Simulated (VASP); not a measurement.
# EuZn2P2: structure and properties in VASP, part 4 of 10

How well does PBEsol + U reproduce what experiment finds for EuZn2P2? The cell is relaxed first, and properties follow on it. The start is a computed cell from the Materials Project.

VASP 6.6.1, plane waves and PAW; the level of theory is named at each step.

Still holding for the runs below: The cell holds one magnetic atom, so no antiferromagnetic order fits into it. Experiment finds antiferromagnetic order in this phase (below 23 K, arxiv:2203.12739), so this ferromagnetic run describes another state. The k-mesh is coarse for a metal.

So far. Step 2 (Relaxing cell and atoms (PBEsol + U)): It ends with a largest force of 0.008 eV/Å and a pressure of 0.00 GPa. Step 3 (Second relaxation): It ends with a largest force of 0.008 eV/Å and a pressure of -0.04 GPa. The volume moved by under 0.01 %: the run met its threshold at the first step. The relaxed cell has a = 4.031, c = 6.853 Å (conventional setting).

## (4) Density, ELF and potential (PBEsol + U)

Level of this step: PBEsol, DFT+U (Eu f 5 eV), spin-polarised from a ferromagnetic start (one magnetic atom a cell); plane waves and PAW (Eu, Zn, P) (VASP).

The relaxed cell gets a fresh self-consistent run, on a basis set for its own volume, to fix the density and to check the remaining stress.

INCAR

```
SYSTEM = EuZn2P2
PREC = Accurate
ENCUT = 450
EDIFF = 1E-06
NELM = 150
ISMEAR = 0
SIGMA = 0.05
LREAL = .FALSE.
ALGO = Normal
GGA = PS
NBANDS = 34
ISPIN = 2
MAGMOM = 7 0 0 0 0
LDAU = .TRUE.
LDAUTYPE = 2
LDAUL = 3 -1 -1
LDAUU = 5 0 0
LDAUJ = 0 0 0
LDAUPRINT = 1
LASPH = .TRUE.
LMAXMIX = 6
AMIX = 0.2
BMIX = 1E-04
AMIX_MAG = 0.8
BMIX_MAG = 1E-04
LORBIT = 11
LWAVE = .FALSE.
LCHARG = .TRUE.
ISIF = 2
LELF = .TRUE.
LVHAR = .TRUE.
```

POSCAR

```
EuZn2P2
1.0
    4.0311289793      0.0000000000      0.0000000000
   -2.0155644897      3.4910601020      0.0000000000
    0.0000000000      0.0000000000      6.8528054717
Eu Zn P
1 2 2
Direct
    0.0000000000      0.0000000000      0.0000000000
    0.6666666700      0.3333333300      0.3670823366
    0.3333333300      0.6666666700      0.6329176634
    0.6666666700      0.3333333300      0.7313553641
    0.3333333300      0.6666666700      0.2686446359
```

KPOINTS

```
Automatic mesh
0
Gamma
6 6 4
0 0 0
```

The projector-augmented-wave data sets are Eu, Zn and P (PBE family, release 64).

Command:

```sh
$ mpirun -np 4 vasp_std
```

Output:

```text
[banner, memory and clock lines left out]
running    4 mpi-ranks, on    1 nodes
 distrk:  each k-point on    4 cores,    1 groups
 distr:  one band on    1 cores,    4 groups

 POSCAR found type information on POSCAR EuZnP
 POSCAR found :  3 types and       5 ions
 [... a notice as in an earlier step ...]

 LDA part: xc-table for (Slater+PW92), standard interpolation
|                                                                             |
|           W    W    AA    RRRRR   N    N  II  N    N   GGGG   !!!           |
|           W    W   A  A   R    R  NN   N  II  NN   N  G    G  !!!           |
|           W    W  A    A  R    R  N N  N  II  N N  N  G       !!!           |
|           W WW W  AAAAAA  RRRRR   N  N N  II  N  N N  G  GGG   !            |
|           WW  WW  A    A  R   R   N   NN  II  N   NN  G    G                |
|           W    W  A    A  R    R  N    N  II  N    N   GGGG   !!!           |
|                                                                             |
|     The number of bands has been changed from the values supplied in        |
|     The orbitals not found in the WAVECAR file will be initialized with     |
|     random numbers, which is usually adequate. For correlated               |
|     calculations, however, you should redo the groundstate calculation.     |
|     I found NBANDS = 34. Now, NBANDS = 36.                                  |
|                                                                             |

 POSCAR, INCAR and KPOINTS ok, starting setup
 FFT: planning ... GRIDC
 FFT: planning ... GRID_SOFT
 FFT: planning ... GRID
 WAVECAR not read
 entering main loop
       N       E                     dE             d eps       ncg     rms          rms(c)
DAV:   1     0.322047294587E+03    0.32205E+03   -0.19566E+04  4656   0.461E+03
DAV:   2     0.356040854089E+02   -0.28644E+03   -0.25433E+03  4384   0.458E+02
DAV:   3    -0.201125687605E+02   -0.55717E+02   -0.54258E+02  4496   0.160E+02
DAV:   4    -0.253216528943E+02   -0.52091E+01   -0.51787E+01  6124   0.426E+01
DAV:   5    -0.257394056026E+02   -0.41775E+00   -0.41705E+00  6652   0.119E+01    0.368E+01
DAV:   6    -0.293728338554E+02   -0.36334E+01   -0.42502E+00  6128   0.427E+01    0.211E+01
DAV:   7    -0.293737653025E+02   -0.93145E-03   -0.24766E+00  5788   0.199E+01    0.138E+01
DAV:   8    -0.293712459426E+02    0.25194E-02   -0.75605E-01  5640   0.108E+01    0.821E+00
DAV:   9    -0.293693237608E+02    0.19222E-02   -0.10376E-01  6480   0.290E+00    0.414E+00
DAV:  10    -0.293656159409E+02    0.37078E-02   -0.19091E-02  5784   0.203E+00    0.193E+00
DAV:  11    -0.293609227284E+02    0.46932E-02   -0.13484E-02  5640   0.124E+00    0.984E-01
DAV:  12    -0.293604160863E+02    0.50664E-03   -0.42446E-03  5920   0.392E-01    0.669E-01
DAV:  13    -0.293605093426E+02   -0.93256E-04   -0.16669E-03  5256   0.295E-01    0.291E-01
DAV:  14    -0.293605073141E+02    0.20286E-05   -0.24649E-04  6052   0.109E-01    0.116E-01
DAV:  15    -0.293604483299E+02    0.58984E-04   -0.19064E-04  5448   0.116E-01    0.671E-02
DAV:  16    -0.293604514182E+02   -0.30883E-05   -0.74655E-05  5128   0.552E-02    0.371E-02
DAV:  17    -0.293604523378E+02   -0.91963E-06   -0.13939E-05  5352   0.219E-02    0.315E-02
DAV:  18    -0.293604524025E+02   -0.64650E-07   -0.24701E-06  3004   0.112E-02
   1 F= -.29360452E+02 E0= -.29360163E+02  d E =-.578013E-03  mag=     7.0000
```

The job ended after 29 s (4 MPI ranks of Intel Xeon 6975P-C (Granite Rapids), shared host; peak memory 0.69 GiB).

OUTCAR, selected parts (step 4):

```text
The static configuration has the point symmetry D_3d.

 Found     24 irreducible k-points:

   k-points           NKPTS =     24   k-points in BZ     NKDIM =     24   number of bands    NBANDS=     36

   NELECT =      51.0000    total number of electrons

atom =   1  type =  1  l = 3

 onsite density matrix

spin component  1

  0.9643  0.0000 -0.0000 -0.0007  0.0000 -0.0000  0.0000
  0.0000  0.9664  0.0000  0.0000  0.0063  0.0000 -0.0000
 -0.0000  0.0000  0.9642 -0.0000 -0.0000  0.0063 -0.0000
 -0.0007  0.0000 -0.0000  0.9722  0.0000 -0.0000  0.0000
  0.0000  0.0063 -0.0000  0.0000  0.9642 -0.0000 -0.0000
 -0.0000  0.0000  0.0063 -0.0000 -0.0000  0.9664 -0.0000
  0.0000 -0.0000 -0.0000  0.0000 -0.0000 -0.0000  0.9714

spin component  2

  0.0016  0.0000 -0.0000  0.0013  0.0000 -0.0000 -0.0000
  0.0000  0.0032 -0.0000  0.0000 -0.0005  0.0000  0.0000
 -0.0000 -0.0000  0.0015 -0.0000 -0.0000 -0.0005 -0.0000
  0.0013  0.0000 -0.0000  0.0014  0.0000 -0.0000 -0.0000
  0.0000 -0.0005 -0.0000  0.0000  0.0015  0.0000 -0.0000
 -0.0000  0.0000 -0.0005 -0.0000  0.0000  0.0032  0.0000
 -0.0000  0.0000 -0.0000 -0.0000 -0.0000  0.0000  0.0008

 occupancies and eigenvectors

  o =  0.0002  v =  0.0000  0.0000  0.0000  0.0000  0.0000  0.0000  0.0000  0.6834  0.0000  0.0000 -0.7301 -0.0000 -0.0000 -0.0000      0.0000  0.0000  0.0000  0.0000  0.0000  0.0000  0.0000  0.0000  0.0000  0.0000  0.0000  0.0000  0.0000  0.0000
  o =  0.0008  v =  0.0000  0.0000  0.0000  0.0000  0.0000  0.0000  0.0000  0.0000  0.0000  0.0000 -0.0000  0.0000  0.0000  1.0000      0.0000  0.0000  0.0000  0.0000  0.0000  0.0000  0.0000  0.0000  0.0000  0.0000  0.0000  0.0000  0.0000  0.0000
  o =  0.0013  v =  0.0000  0.0000  0.0000  0.0000  0.0000  0.0000  0.0000 -0.0000  0.1797  0.7154 -0.0000  0.6452  0.1993 -0.0000      0.0000  0.0000  0.0000  0.0000  0.0000  0.0000  0.0000  0.0000  0.0000  0.0000  0.0000  0.0000  0.0000  0.0000
  o =  0.0013  v =  0.0000  0.0000  0.0000  0.0000  0.0000  0.0000  0.0000  0.0000 -0.1993  0.6452  0.0000 -0.7154  0.1797 -0.0000      0.0000  0.0000  0.0000  0.0000  0.0000  0.0000  0.0000  0.0000  0.0000  0.0000  0.0000  0.0000  0.0000  0.0000
  o =  0.0028  v =  0.0000  0.0000  0.0000  0.0000  0.0000  0.0000  0.0000  0.7301 -0.0000 -0.0000  0.6834  0.0000  0.0000 -0.0000      0.0000  0.0000  0.0000  0.0000  0.0000  0.0000  0.0000  0.0000  0.0000  0.0000  0.0000  0.0000  0.0000  0.0000
  o =  0.0033  v =  0.0000  0.0000  0.0000  0.0000  0.0000  0.0000  0.0000  0.0000  0.6170 -0.2061  0.0000 -0.1719  0.7398  0.0000      0.0000  0.0000  0.0000  0.0000  0.0000  0.0000  0.0000  0.0000  0.0000  0.0000  0.0000  0.0000  0.0000  0.0000
  o =  0.0033  v =  0.0000  0.0000  0.0000  0.0000  0.0000  0.0000  0.0000  0.0000  0.7398  0.1719  0.0000 -0.2061 -0.6170 -0.0000      0.0000  0.0000  0.0000  0.0000  0.0000  0.0000  0.0000  0.0000  0.0000  0.0000  0.0000  0.0000  0.0000  0.0000
  o =  0.9589  v =  0.0000  0.4296 -0.5698 -0.0000 -0.5113  0.4788 -0.0000  0.0000  0.0000  0.0000  0.0000  0.0000  0.0000  0.0000      0.0000  0.0000  0.0000  0.0000  0.0000  0.0000  0.0000  0.0000  0.0000  0.0000  0.0000  0.0000  0.0000  0.0000
  o =  0.9589  v = -0.0000 -0.4788 -0.5113  0.0000  0.5698  0.4296 -0.0000  0.0000  0.0000  0.0000  0.0000  0.0000  0.0000  0.0000      0.0000  0.0000  0.0000  0.0000  0.0000  0.0000  0.0000  0.0000  0.0000  0.0000  0.0000  0.0000  0.0000  0.0000
  o =  0.9643  v =  0.9967 -0.0000 -0.0000  0.0817  0.0000  0.0000 -0.0000  0.0000  0.0000  0.0000  0.0000  0.0000  0.0000  0.0000      0.0000  0.0000  0.0000  0.0000  0.0000  0.0000  0.0000  0.0000  0.0000  0.0000  0.0000  0.0000  0.0000  0.0000
  o =  0.9714  v =  0.0000  0.0000  0.0000 -0.0000  0.0000  0.0000  1.0000  0.0000  0.0000  0.0000  0.0000  0.0000  0.0000  0.0000      0.0000  0.0000  0.0000  0.0000  0.0000  0.0000  0.0000  0.0000  0.0000  0.0000  0.0000  0.0000  0.0000  0.0000
  o =  0.9717  v = -0.0000 -0.5113 -0.4788  0.0000 -0.4296 -0.5698  0.0000  0.0000  0.0000  0.0000  0.0000  0.0000  0.0000  0.0000      0.0000  0.0000  0.0000  0.0000  0.0000  0.0000  0.0000  0.0000  0.0000  0.0000  0.0000  0.0000  0.0000  0.0000
  o =  0.9717  v =  0.0000  0.5698 -0.4296 -0.0000  0.4788 -0.5113  0.0000  0.0000  0.0000  0.0000  0.0000  0.0000  0.0000  0.0000      0.0000  0.0000  0.0000  0.0000  0.0000  0.0000  0.0000  0.0000  0.0000  0.0000  0.0000  0.0000  0.0000  0.0000
  o =  0.9723  v = -0.0817  0.0000 -0.0000  0.9967  0.0000 -0.0000  0.0000  0.0000  0.0000  0.0000  0.0000  0.0000  0.0000  0.0000      0.0000  0.0000  0.0000  0.0000  0.0000  0.0000  0.0000  0.0000  0.0000  0.0000  0.0000  0.0000  0.0000  0.0000

 E-fermi :   4.4670

 spin component 1
 k-point     1 :       0.0000    0.0000    0.0000
  band No.  band energies     occupation
    ...
     23       3.4248      1.00000
     24       3.5074      1.00000
     25       3.5074      1.00000
     26       3.5905      1.00000
     27       4.4220      0.89833
     28       4.5319      0.03318
     29       4.5319      0.03318
     30       5.1889      0.00000
     31       5.3383      0.00000
     32       5.9958      0.00000
    ...

 k-point     2 :       0.1667    0.0000    0.0000
  band No.  band energies     occupation
    ...
     25       3.5140      1.00000
     26       3.5938      1.00000
     27       3.6891      1.00000
     28       3.9934      1.00000
     29       4.0075      1.00000
     30       5.4146      0.00000
     31       6.0152      0.00000
     32       6.9274      0.00000
     33       7.2265      0.00000
     34       7.2636      0.00000
    ...

 k-point     3 :       0.3333    0.0000    0.0000
  band No.  band energies     occupation
    ...
     25       3.4951      1.00000
     26       3.5426      1.00000
     27       3.5588      1.00000
     28       3.6713      1.00000
     29       3.7103      1.00000
     30       4.7685      0.00000
     31       6.7937      0.00000
     32       7.5443      0.00000
     33       7.9184      0.00000
     34       8.1319      0.00000
    ...

 k-point     4 :       0.5000    0.0000    0.0000
  band No.  band energies     occupation
    ...
     25       3.4972      1.00000
     26       3.5311      1.00000
     27       3.5377      1.00000
     28       3.6179      1.00000
     29       3.6888      1.00000
     30       4.4679      0.48901
     31       6.8391      0.00000
     32       7.2913      0.00000
     33       8.7598      0.00000
     34       9.4538      0.00000
    ...

  Total       -0.0305906     -0.0305906     -0.0009060      0.0000000      0.0000000      0.0000000
  in kB       -0.5082132     -0.5082132     -0.0150513      0.0000000      0.0000000      0.0000000
  external PRESSURE =      -0.3438259 kB  Pullay stress =       0.0000000 kB

 POSITION                                       TOTAL-FORCE (eV/Angst)
 -----------------------------------------------------------------------------------
      0.00000      0.00000      0.00000         0.000000      0.000000      0.000000
      2.01556      1.16369      2.51554         0.000000      0.000000      0.007553
     -0.00000      2.32737      4.33726         0.000000      0.000000     -0.007553
      2.01556      1.16369      5.01184         0.000000     -0.000000      0.001607
     -0.00000      2.32737      1.84097        -0.000000      0.000000     -0.001607
 -----------------------------------------------------------------------------------
    total drift:                               -0.000000     -0.000000      0.000000

  FREE ENERGIE OF THE ION-ELECTRON SYSTEM (eV)
  ---------------------------------------------------
  free  energy   TOTEN  =       -29.3604524025 eV

  energy  without entropy=      -29.3598743891  energy(sigma->0) =      -29.36016340

[... 9 parts as in an earlier step ...]

[... 9 further parts left out ...]
```

With spin, VASP writes an ELF for each channel.

This step gave:

```
SCF cycles : 18
bands      : 36
pressure   : -0.03438 GPa
```

Valence electrons inside each PAW sphere by angular momentum. Sphere charges, by row:

```
atom  s (e)  p (e)  d (e)  f (e)  tot (e)
 Eu1  2.031  5.743  0.341  6.774    14.89
 Zn2  0.553  0.508  9.759      0    10.82
 Zn3  0.553  0.508  9.759      0    10.82
  P4  1.014  1.515      0      0    2.529
  P5  1.014  1.515      0      0    2.529
```

Spin density in the ac plane at fractional y = 0.333, with atoms of Zn and P within 0.2 Å of it.

Ten even steps from '0' (-1.60 × 1e-2 e/Å³) to '9' (4.92 × 1e-2 e/Å³), each cell a mean:
```
57886433323334
45665433222233
34444322111123
33333321000122
23332221000012
22222211122112
22222211222112
22222211122112
22222222222222
22222222222222
22222222222222
22222222222222
22222222222222
22222222222222
22222222222222
22222222222222
22222222222222
22332222222222
33333322222222
34443333333333
45554433333333
57875433333334
68996543333334
```
Columns run along a (4.0 Å), rows up along c (6.9 Å). Atoms in or near the plane, at fractional coordinates: Zn at (0.67, 0.37), P at (0.67, 0.73).

ELF of down spins in the ac plane at fractional y = 0.333, with atoms of Zn and P within 0.2 Å of it. It is the smooth field of the valence electrons, not physical close to the nuclei.

Ten even steps from '0' (0.01) to '9' (0.88), each cell a mean:
```
12331013566410
01210136898741
10001269999974
31002589999997
52124799767898
63225798524798
53224798424798
42223688767887
32123578888876
21112356777754
11111233333332
11111122222222
22222222100122
34443221000022
56665321000022
67776421000123
77777532211224
67776532222235
55555432222234
22222211111111
01111000000000
12221000000000
13431000122100
```
Columns run along a (4.0 Å), rows up along c (6.9 Å). Atoms in or near the plane, at fractional coordinates: Zn at (0.67, 0.37), P at (0.67, 0.73).

Valence density in the ac plane at fractional y = 0.333, with atoms of Zn and P within 0.2 Å of it. It is the smooth field of the valence electrons, not physical close to the nuclei.

Ten steps, logarithmic in the rise over the least value, from '0' (0 e/Å³) to '9' (17 e/Å³), each cell a mean:
```
22222211222112
22222222222222
22222222333222
22112223333332
22122233333332
22222233202333
22222233212333
22222233333332
22222223333322
22222222333222
11111222222222
11111222343322
21112224676522
22222235899732
22222236999732
22222234788632
22222223455322
22222222222222
22222222222222
22222211111111
22222111111111
22222211111111
22222211111111
```
Columns run along a (4.0 Å), rows up along c (6.9 Å). Atoms in or near the plane, at fractional coordinates: Zn at (0.67, 0.37), P at (0.67, 0.73).

In this run the pressure is -0.03 GPa, small enough to go on.

[end of part 4 of 10]

[Lines on the potential files, build, host, timing and source positions are cut from VASP's logs without a mark.]

[Logs are printed without paths, hosts, clocks, repeated set-up lines and the standing remarks that a program may print on its own settings, such as how far it seeks lower states.]

[Hosts, paths, dates, database ids (printed as entryN), source tags and the programs' standing remarks are cut or masked in the printed files.]

[A measured line is paired with the nearest computed mode of its activity, which favours agreement.]

[In band tables of VASP the shares of atoms and orbitals are scaled to a sum of 1 inside the atoms' spheres.]
